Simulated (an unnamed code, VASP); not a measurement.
# BaO: VASP beside the unnamed code, part 2 of 2

Wanted: the spread between two codes on one cell, functional and k mesh. The cell is taken from a series of runs on this material, whose earlier steps may have relaxed, scaled, displaced or heated it; both programs get it as it stands.

VASP 6.6.1 and the unnamed code.

So far: Set-up; VASP: relaxation of cell and atoms, PBE, spin-orbit coupling.

**3. The unnamed code: relaxation of cell and atoms, PBE, spin-orbit coupling**

Level of this step: the unnamed code beside VASP: Kohn-Sham DFT, plane waves, PBE, spin-orbit coupling (unnamed code).

The unnamed code runs on its PAW fully relativistic soft_1 files.

The same cell, functional and mesh now go to the unnamed code, which takes its cutoff from its data sets.

Contents of input.yaml:

```yaml
crystal:
  lattice:
    - [0.0, 2.7870147576, 2.7870147576]
    - [2.7870147576, 0.0, 2.7870147576]
    - [2.7870147576, 2.7870147576, 0.0]
  atoms:
    - { symbol: Ba, position: [0.0, 0.0, 0.0] }
    - { symbol: O, position: [0.5, 0.5, 0.5] }
kpoints:
  mp_grid: { grid: [8, 8, 8] }
hamiltonian:
  xc: pbe
  pseudopotentials: { kind: paw_fr, paw: { folder: soft_1 } }
scf:
  occupations: { method: fixed }
output:
  forces: true
  stress: true
  eigenvalues: true
  write_density: true
  write_potential: true
  elf: true
  volumetric_format: npy
magnetization:
  noncollinear: true
  spin_orbit: true
relax:
  adjacent_minimum: "off"
  f_tol: 0.001
  max_steps: 60
  cell: { stress_tol: 0.01 }
```

Run with:

```sh
dft run input.yaml --threads 4 --pin off --max-ram 15360MiB --backend cpu --events-out ev --progress --plain --runs-dir out
```

Numbers of over 12 decimals in the logs are rounded to 6 here.

Log:

```text
Engine: dft, aarch64-unknown-linux-gnu
Pseudopotentials: kind: paw_fr
Pseudopotential: Ba, paw, valence charge 10, recommended cutoff 420 eV (normal), soft_1/Ba.paw
Pseudopotential: O, paw, valence charge 6, recommended cutoff 420 eV (normal), soft_1/O.paw
Functional definition: PBE
  parameter kappa = 0.804
  parameter beta = 0.066725
  exchange = pbe_x(kappa = kappa, mu = beta*pi^2/3)
  correlation = pbe_c(beta = beta)
non-collinear run that drives no moment, with spin-orbit: no starting moment large enough to seed its density (crystal.atoms[].spin), no starting occupations that ask for one, no magnetisation constraint and no magnetic field, so the semilocal B_xc is pinned to zero
Crystal: 2 atoms, lattice volume = 43.296 Å³
Basis set: ecut = 420 eV, 869 PW (Γ), exchange–correlation on 54×54×54 points (8 copies of the dense FFT grid, shifted against one another)
Bands: 24, of which v1, the nominal top of the filled ones, is band 16 counted from 1 (15 counted from 0)
Symmetry: 48 space group operations + 48 with time reversal
Magnetic group: BNS 225.117 (UNI 1619), of the structure as read, at distance tolerance 3.5e-5 Å
k-points: 29 of 512
Projection manifold: j_resolved (fully-relativistic pseudo-atomic orbitals)
Non-local potential: Ba, projectors of the file, resolved by j, l = 0: 3, l = 1: 4, l = 2: 4, l = 3: 4
Non-local potential: O, projectors of the file, resolved by j, l = 0: 2, l = 1: 4, l = 2: 2
PAW form: soft (Blöchl's): semilocal exchange-correlation on the pseudo side does not see the compensation charge
PAW one-centre angular grid: Ba, 194 points (default); XC on 64 Gauss nodes
PAW one-centre angular grid: O, 110 points (default); XC on 64 Gauss nodes
Initial density: superposition of atomic densities (chi_scale 0.1, normalization cell, long waves kept (reshape's long-wave potential 0.00 eV rms))
Initial wavefunctions: pseudopotential atomic-orbital guess
Functional: x = pbe(κ = 0.804, μ = 0.219515), c = pbe(β = 0.066725)
SCF iter   1: F=—  HF=-6525.027622 eV  |F-HF|=—  |Δ(HF+E_count)|=         —  Δρ=9.77e-2  dr2=3.67e0  dr2_m=0.00e0 (ungated)  ethr=3.10e-3  |M|=0.00e0 ∫|m|=0.00e0 μB  |m|>n=0.0e0 m-floor=0.0e0 τ_xc=0.0e0  β_m=0.30  ⟨swp⟩=5.8  Hψ=1668  notcnv=0  defer=110
preconditioner: auto → none  [insulator: Δε(μ)=0.762 eV  Ē_g=12.898 eV  n_scr=14 (ndim 8)  ℏωp=21.1 eV  f_vac=0.000  ε∞_Penn≈3.7]
SCF iter   2: F=—  HF=-6524.539175 eV  |F-HF|=—  |Δ(HF+E_count)|=   4.88e-1  Δρ=3.78e-2  dr2=8.20e-1  dr2_m=0.00e0 (ungated)  ethr=3.10e-3  |M|=0.00e0 ∫|m|=0.00e0 μB  |m|>n=0.0e0 m-floor=0.0e0 τ_xc=0.0e0  β_m=0.26  ⟨swp⟩=3.5  Hψ=822  notcnv=0  defer=106
SCF iter   3: F=—  HF=-6524.421784 eV  |F-HF|=—  |Δ(HF+E_count)|=   1.17e-1  Δρ=1.52e-2  dr2=1.27e-1  dr2_m=0.00e0 (ungated)  ethr=3.10e-3  |M|=0.00e0 ∫|m|=0.00e0 μB  |m|>n=0.0e0 m-floor=0.0e0 τ_xc=0.0e0  β_m=0.62  ⟨swp⟩=2.0  Hψ=440  notcnv=0  defer=106
SCF iter   4: F=—  HF=-6524.478436 eV  |F-HF|=—  |Δ(HF+E_count)|=   5.67e-2  Δρ=6.12e-3  dr2=2.11e-2  dr2_m=0.00e0 (ungated)  ethr=7.94e-4  |M|=0.00e0 ∫|m|=0.00e0 μB  |m|>n=0.0e0 m-floor=0.0e0 τ_xc=0.0e0  β_m=0.59  ⟨swp⟩=3.1  Hψ=607  notcnv=0  defer=110
SCF iter   5: F=—  HF=-6524.474453 eV  |F-HF|=—  |Δ(HF+E_count)|=   3.98e-3  Δρ=9.56e-4  dr2=5.26e-4  dr2_m=0.00e0 (ungated)  ethr=1.32e-4  |M|=0.00e0 ∫|m|=0.00e0 μB  |m|>n=0.0e0 m-floor=0.0e0 τ_xc=0.0e0  β_m=0.80  ⟨swp⟩=2.1  Hψ=448  notcnv=0  defer=114
SCF iter   6: F=—  HF=-6524.474416 eV  |F-HF|=—  |Δ(HF+E_count)|=   3.74e-5  Δρ=2.80e-4  dr2=5.83e-5  dr2_m=0.00e0 (ungated)  ethr=3.29e-6  |M|=0.00e0 ∫|m|=0.00e0 μB  |m|>n=0.0e0 m-floor=0.0e0 τ_xc=0.0e0  β_m=0.84  ⟨swp⟩=2.2  Hψ=470  notcnv=0  defer=116
SCF iter   7: F=—  HF=-6524.474404 eV  |F-HF|=—  |Δ(HF+E_count)|=   1.20e-5  Δρ=8.21e-5  dr2=4.96e-6  dr2_m=0.00e0 (ungated)  ethr=3.64e-7  |M|=0.00e0 ∫|m|=0.00e0 μB  |m|>n=0.0e0 m-floor=0.0e0 τ_xc=0.0e0  β_m=0.92  ⟨swp⟩=1.9  Hψ=393  notcnv=0  defer=112
SCF iter   8: F=-6524.474403 eV  HF=-6524.474403 eV  |F-HF|=1.68e-8  |Δ(HF+E_count)|=   9.67e-7  Δρ=5.30e-6  dr2=2.38e-8  dr2_m=0.00e0 (ungated)  ethr=6.25e-10  |M|=0.00e0 ∫|m|=0.00e0 μB  |m|>n=0.0e0 m-floor=0.0e0 τ_xc=0.0e0  ⟨swp⟩=16.3  Hψ=3328  notcnv=0
SCF 1 converged in 8 iterations: F = -6524.474403 eV  dr2 = 2.38e-8
  greatest PAW one-centre occupation: 0.956 electrons in one spin orbital (limit 2), on the Ba atom at site 0 (counted from 0), in its partial waves of l = 0
relax step   1: F+E_penalty+E_count = -6524.47440281 eV  Δ(F+E_penalty+E_count) = +0.000e0 eV  max|allowed force component| = 4.273e-30 eV/Å  Δτ_max = 0.0000 Å  P = -0.015 GPa  Ω = 43.296 Å³  (8 SCF iters, dr2 threshold 1.00e-7 eV, accepted)
[...]
relax step   2: F+E_penalty+E_count = -6524.47443999 eV  Δ(F+E_penalty+E_count) = -3.718e-5 eV  max|allowed force component| = 5.325e-30 eV/Å  Δτ_max = 0.0000 Å  P = +0.031 GPa  Ω = 43.268 Å³  energy of the carried Pulay correction = +3.850e-5 eV  (4 SCF iters, dr2 threshold 5.99e-10 eV, rejected (line search))
[...]
relax step   3: F+E_penalty+E_count = -6524.47441621 eV  Δ(F+E_penalty+E_count) = -1.340e-5 eV  max|allowed force component| = 4.242e-29 eV/Å  Δτ_max = 0.0000 Å  P = +0.000 GPa  Ω = 43.287 Å³  energy of the carried Pulay correction = +1.295e-5 eV  (6 SCF iters, accepted)
[...]
relax step   4: F+E_penalty+E_count = -6524.47440535 eV  Δ(F+E_penalty+E_count) = +1.086e-5 eV  max|allowed force component| = 3.132e-29 eV/Å  Δτ_max = 0.0000 Å  P = -0.000 GPa  Ω = 43.287 Å³  stress off target by 1.53e-4 GPa  SCF on the basis re-selected at this cell (its energy is not comparable with the rows above)  (6 SCF iters)
basis re-selected at this cell: Δ(F+E_penalty+E_count) = +1.086e-5 eV, ΔP = -0.000 GPa vs the last step (what re-selecting the basis moved, of the pressure what is left beyond the Pulay correction that the steps carried, after the strain that the cell walked since its last selection, with what the two solves' SCF thresholds leave and, on support functions, any second-order correction that the steps lacked; it is no m [...]
SCF converged after 6 iterations
Magnetization: |M| = 0.0000 μB,  M = (+0.0000, +0.0000, +0.0000) μB
Absolute magnetization: 0.0000 μB (∫|m|)
  site 0: m = (+0.0000, +0.0000, +0.0000) μB, |m| = 0.0000 μB  (R = 1.15 Å)
  site 1: m = (+0.0000, +0.0000, +0.0000) μB, |m| = 0.0000 μB  (R = 1.15 Å)
Free energy (F): -6524.474405 eV
Harris-Foulkes:  -6524.474405 eV  (|F-HF|=9.09e-13)
Internal energy: -6524.474405 eV  (E = F + TS)
E sigma→0 (E₀):  -6524.474405 eV
Fermi energy:    8.383243 eV
--- Per-component energies (eV) ---
  E_band       = -18.632304
  E_kinetic    = 328.980725
  E_local      = -595.086209  (includes V_loc(G=0)·N_el)
  E_nonlocal   = 145.027784
  E_hartree    = 204.186441
  E_xc         = -271.446225
  E_vxc        = -221.543105  (∫ρ·V_xc dr)
  E_paw        = -5361.746712  (= ΣΔE_a)
  E_vpaw       = -84.385116  (= ΣTr[D̂ρ^β])
  E_aug_tail   = 0.000744  (compensation charges beyond the density's cutoff)
  E_ewald      = -974.390954
  E_smearing   = -0.000000  (= −TS)
  E_closure    = 0.000000  (closes the sum)
  Σ components = -6524.474405   (vs F -6524.474405, Δ=0.00e0)
--- Forces (eV/Å), atoms counted from 1 ---
  atom   1  Ba     0.00000000    -0.00000000     0.00000000
  atom   2  O      0.00000000    -0.00000000     0.00000000
  max |Σ_I F_I| component: 6.36e-29 eV/Å
--- Stress (GPa, compression-positive) ---
       -0.000153      -0.000000      -0.000000
       -0.000000      -0.000153      -0.000000
       -0.000000      -0.000000      -0.000153
  P = ⅓ Tr σ = -0.0002 GPa (-0.002 kbar)
--- Band table (eV; the first three rows and the last of 29) ---
  k-point 0: bands = [... 12 lower, 7.9756, 7.9756, 7.9756, 7.9756, 11.8594, 11.8594, 13.0676, 13.0676, ... 4 higher]
  k-point 1: bands = [... 12 lower, 7.7524, 7.7524, 7.7983, 7.7983, 12.4782, 12.4782, 12.8954, 12.8954, ... 4 higher]
  k-point 2: bands = [... 12 lower, 7.3832, 7.3832, 7.4160, 7.4160, 12.7390, 12.7390, 14.0046, 14.0046, ... 4 higher]
  k-point 28: bands = [... 12 lower, 8.0411, 8.0411, 8.2332, 8.2332, 12.8777, 12.8777, 12.8880, 12.8880, ... 4 higher]
--- Relaxed structure (3 steps of the walk, 2 accepted, 1 SCFs on fresh bases) ---
  F+E_penalty+E_count = -6524.47440535 eV   max|allowed force component| = 3.132e-29 eV/Å   (the final SCF, on the basis selected at the relaxed cell)
  cell:  # Å, volume = 43.2866 Å³
    - [0, 2.786814, 2.786814]
    - [2.786814, 0, 2.786814]
    - [2.786814, 2.786814, 0]
  atoms:
    - { symbol: Ba, position: [0, 0, 0] }
    - { symbol: O, position: [0.500000, 0.500000, 0.500000] }
```

Wall time 8 s (4 threads of Arm Neoverse V1, shared host); peak memory 0.49 GiB.

Reading the cycles: dr2 is the Hartree energy of the density residual (eV), the measure of convergence; HF is the Harris–Foulkes estimate of the energy, which meets the free energy F at convergence.

**4. Side by side**

Known differences besides the potentials themselves: spin-orbit coupling enters by fully relativistic files in the unnamed code and inside the spheres in VASP; fixed occupations in the unnamed code, narrow Gaussian smearing in VASP; the cutoff is 420 eV in the unnamed code and 600 eV in VASP; the unnamed code adds a Pulay correction to the stress that steers its cell, VASP none. Total energies have different zeros and are not compared.

The two programs side by side:

```tsv
quantity	unnamed code	VASP	difference
volume (Å³)	43.29	44.20	-2.06 %
edge a after relaxation, in the typed setting (Å)	3.941	3.969	-0.69 %
```

**5. Outcome**

| Item | Value |
| --- | --- |
| difference in volume (relaxation of cell and atoms, PBE, spin-orbit coupling) | -2.1 % |

In words: The difference in volume is -2.1 % (relaxation of cell and atoms, PBE, spin-orbit coupling), beyond the 1.2 % picked in this series as the mark of a large difference, as far as the stopping tolerances let one tell. What causes the difference of the relaxation of cell and atoms, PBE, spin-orbit coupling pair stays open here. How closely two codes agree says nothing of how well the functional describes the real material.

[Lines on the potential files, build, host, timing and source positions are cut from VASP's logs without a mark.]

[Logs are printed without paths, hosts, clocks, repeated set-up lines and the standing remarks that a program may print on its own settings, such as how far it seeks lower states.]

[Hosts, paths, dates, database ids (printed as entryN), source tags and the programs' standing remarks are cut or masked in the printed files.]

[VASP runs that did not converge can be left out without a line of their own.]
